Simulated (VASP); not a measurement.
# Tb: a series over U, part 3 of 3

Aim: follow the moments and the gap of Tb as U grows. The start is a cell from a database of measured crystal structures.

VASP 6.6.1, plane waves and PAW; the level of theory is named at each step.

Still holding for the runs below: The magnetic state follows from one typed start and may not be the lowest. The k-mesh is coarse for a metal. DFT+U on an f shell has many metastable occupations, and no search among them was made.

So far, largest spin moment in the PAW sphere (μB): step 2 (series over U, start order fm, U 0, PBE) 5.75; step 5 (series over U, start order AFM, U 1, PBE, DFT+U) 5.73; step 7 (series over U, start order AFM, U 4, PBE, DFT+U) 5.82; step 8 (series over U, start order fm, U 5, PBE, DFT+U) 5.81; step 9 (series over U, start order AFM, U 5, PBE, DFT+U) 6.08.

## 10. Series over U, start order fm, U 8 (continued)

Level of this step: PBE, DFT+U (Tb f 8 eV), spin-polarised from a ferromagnetic start; plane waves and PAW (Tb) (VASP).

OUTCAR, selected parts (step 10):

```text
  Total        1.4724223      1.4724223      1.3389787      0.0000000      0.0000000     -0.0000000
  in kB       36.8959866     36.8959866     33.5521546      0.0000000      0.0000000     -0.0000000
  external PRESSURE =      35.7813759 kB  Pullay stress =       0.0000000 kB

 POSITION                                       TOTAL-FORCE (eV/Angst)
 -----------------------------------------------------------------------------------
      1.80050      1.03952      4.27020         0.000000     -0.000000      0.000000
     -0.00000      2.07904      1.42340         0.000000      0.000000      0.000000
 -----------------------------------------------------------------------------------
    total drift:                               -0.000000      0.000000     -0.000000

  FREE ENERGIE OF THE ION-ELECTRON SYSTEM (eV)
  ---------------------------------------------------
  free  energy   TOTEN  =       -13.8758732216 eV

  energy  without entropy=      -13.8503337983  energy(sigma->0) =      -13.86736008

 magnetization (x)
# of ion       s       p       d       f       tot
--------------------------------------------------
    1        0.003  -0.028   0.166   5.616   5.756
    2        0.003  -0.028   0.166   5.616   5.756
--------------------------------------------------
tot          0.005  -0.056   0.331  11.231  11.512

[... 2 parts as in an earlier step ...]

[... 1 further part left out ...]
[key lines of the parts left out:]
E-fermi :   2.9728
```

Energy at zero smearing: -13.86736 eV.

The run ends at a pressure of 3.58 GPa.

## 11. Series over U, start order AFM, U 8

This step: PBE, DFT+U (Tb f 8 eV), spin-polarised from an antiferromagnetic start; plane waves and PAW (Tb) (VASP 6.6.1).

File INCAR:

```
SYSTEM = Tb
PREC = Accurate
ENCUT = 410
EDIFF = 1E-06
NELM = 150
ISMEAR = 1
SIGMA = 0.1
LREAL = .FALSE.
ALGO = Normal
GGA = PE
NBANDS = 30
ISPIN = 2
MAGMOM = 6 -6
LDAU = .TRUE.
LDAUTYPE = 2
LDAUL = 3
LDAUU = 8
LDAUJ = 0
LDAUPRINT = 1
LASPH = .TRUE.
LMAXMIX = 6
AMIX = 0.2
BMIX = 1E-04
AMIX_MAG = 0.8
BMIX_MAG = 1E-04
LORBIT = 11
LWAVE = .FALSE.
LCHARG = .FALSE.
NEDOS = 1200
```

File POSCAR:

```
Tb
1.0
    3.6010000000      0.0000000000      0.0000000000
   -1.8005000000      3.1185574790      0.0000000000
    0.0000000000      0.0000000000      5.6936000000
Tb
2
Direct
    0.6666666667      0.3333333333      0.7500000000
    0.3333333333      0.6666666667      0.2500000000
```

File KPOINTS:

```
Automatic mesh
0
Gamma
6 6 3
0 0 0
```

PAW data sets: Tb (PBE family, release 64).

Started as:

```
$ mpirun -np 1 vasp_std
```

The program printed:

```text
[... set-up lines as in an earlier step ...]
 entering main loop
       N       E                     dE             d eps       ncg     rms          rms(c)
DAV:   1     0.256191171859E+03    0.25619E+03   -0.11560E+04  2320   0.476E+03
DAV:   2     0.481244553259E+02   -0.20807E+03   -0.19319E+03  2040   0.433E+02
DAV:   3     0.441780747185E+01   -0.43707E+02   -0.41540E+02  2418   0.152E+02
DAV:   4    -0.392002912286E+01   -0.83378E+01   -0.82607E+01  3316   0.581E+01
[...]
DAV:  47    -0.140399802608E+02   -0.11772E-04   -0.65314E-05  2558   0.120E-01    0.410E-01
DAV:  48    -0.140399865042E+02   -0.62434E-05   -0.25040E-05  3328   0.332E-02    0.225E-01
DAV:  49    -0.140399863354E+02    0.16879E-06   -0.12692E-06  1840   0.136E-02
   1 F= -.14039986E+02 E0= -.14036483E+02  d E =-.105090E-01  mag=    -0.0000
```

The job ended after 2.5 min (1 MPI rank of Intel Xeon Platinum 8124M at 3.00GHz (Skylake/Cascade Lake), shared host; peak memory 0.2 GiB).

From OUTCAR (step 11):

```text
  Total        0.7795260      0.7795260      1.0704172      0.0000000     -0.0000000      0.0000000
  in kB       19.5333774     19.5333774     26.8225348      0.0000000     -0.0000000      0.0000000
  external PRESSURE =      21.9630965 kB  Pullay stress =       0.0000000 kB

  FREE ENERGIE OF THE ION-ELECTRON SYSTEM (eV)
  ---------------------------------------------------
  free  energy   TOTEN  =       -14.0399863354 eV

  energy  without entropy=      -14.0294773513  energy(sigma->0) =      -14.03648334

 magnetization (x)
# of ion       s       p       d       f       tot
--------------------------------------------------
    1        0.005  -0.046   0.123   5.600   5.682
    2       -0.005   0.046  -0.123  -5.600  -5.682
--------------------------------------------------
tot          0.000   0.000   0.000   0.000   0.000

[... 3 parts as in an earlier step ...]

[... 1 further part left out ...]
[key lines of the parts left out:]
E-fermi :   2.9224
```

Energy at zero smearing: -14.03648 eV.

The run ends at a pressure of 2.20 GPa.

## 12. Summary

This step: DFT+U series, PBE; plane waves and PAW (VASP 6.6.1).

No new run; the numbers come from the runs before.

Energies at different U are not comparable. U series, by row:

```
U (eV)  J (eV)  LDAUTYPE  start  energy (eV/atom)  mean moment (μB)  gap on the mesh (eV)  pressure (GPa)
     0       0         -     fm            -9.526             5.751                     0         -0.4733
     0       0         -    afm             -9.54             5.751                     0         -0.6349
     1       0         2     fm             -9.24              5.76                     0          0.1278
     1       0         2    afm             -9.24             5.734                     0        -0.09947
     4     0.9         1     fm            -8.975             5.976                     0          -2.871
     4     0.9         1    afm            -8.966             5.817                     0          0.2197
     5       0         2     fm            -7.859             5.808                     0            1.93
     5       0         2    afm            -8.802             6.078                     0         -0.2611
     8       0         2     fm            -6.934             5.756                     0           3.578
     8       0         2    afm            -7.018             5.682                     0           2.196
```

## 13. Outcome

| Quantity | Value |
| --- | --- |
| U = 0 eV, J = 0 eV, fm start | mean size of the moments 5.75 μB |
| U = 0 eV, J = 0 eV, afm start | mean size of the moments 5.75 μB |
| U = 1 eV, J = 0 eV, fm start | mean size of the moments 5.76 μB |
| U = 1 eV, J = 0 eV, afm start | mean size of the moments 5.73 μB |
| U = 4 eV, J = 0.9 eV, fm start | mean size of the moments 5.98 μB |
| U = 4 eV, J = 0.9 eV, afm start | mean size of the moments 5.82 μB |
| U = 5 eV, J = 0 eV, fm start | mean size of the moments 5.81 μB |
| U = 5 eV, J = 0 eV, afm start | mean size of the moments 6.08 μB |
| U = 8 eV, J = 0 eV, fm start | mean size of the moments 5.76 μB |
| U = 8 eV, J = 0 eV, afm start | mean size of the moments 5.68 μB |

In words: For the ferromagnetic start without J, from U = 0 to 8 eV the mean moment goes from 5.75 to 5.76 μB, the cell stays metallic, and the pressure goes from -0.5 to 3.6 GPa. A jump between neighbouring rows can also mean that the runs ended in different spin or orbital states. U acts inside the PAW spheres, so the same number means something else in a code with other projectors.

[Lines on the potential files, build, host, timing and source positions are cut from VASP's logs without a mark.]

[Logs are printed without paths, hosts, clocks, repeated set-up lines and the standing remarks that a program may print on its own settings, such as how far it seeks lower states.]

[Hosts, paths, dates, database ids (printed as entryN), source tags and the programs' standing remarks are cut or masked in the printed files.]

[Runs that stopped without an error message from VASP are left out.]

[In band tables of VASP the shares of atoms and orbitals are scaled to a sum of 1 inside the atoms' spheres.]
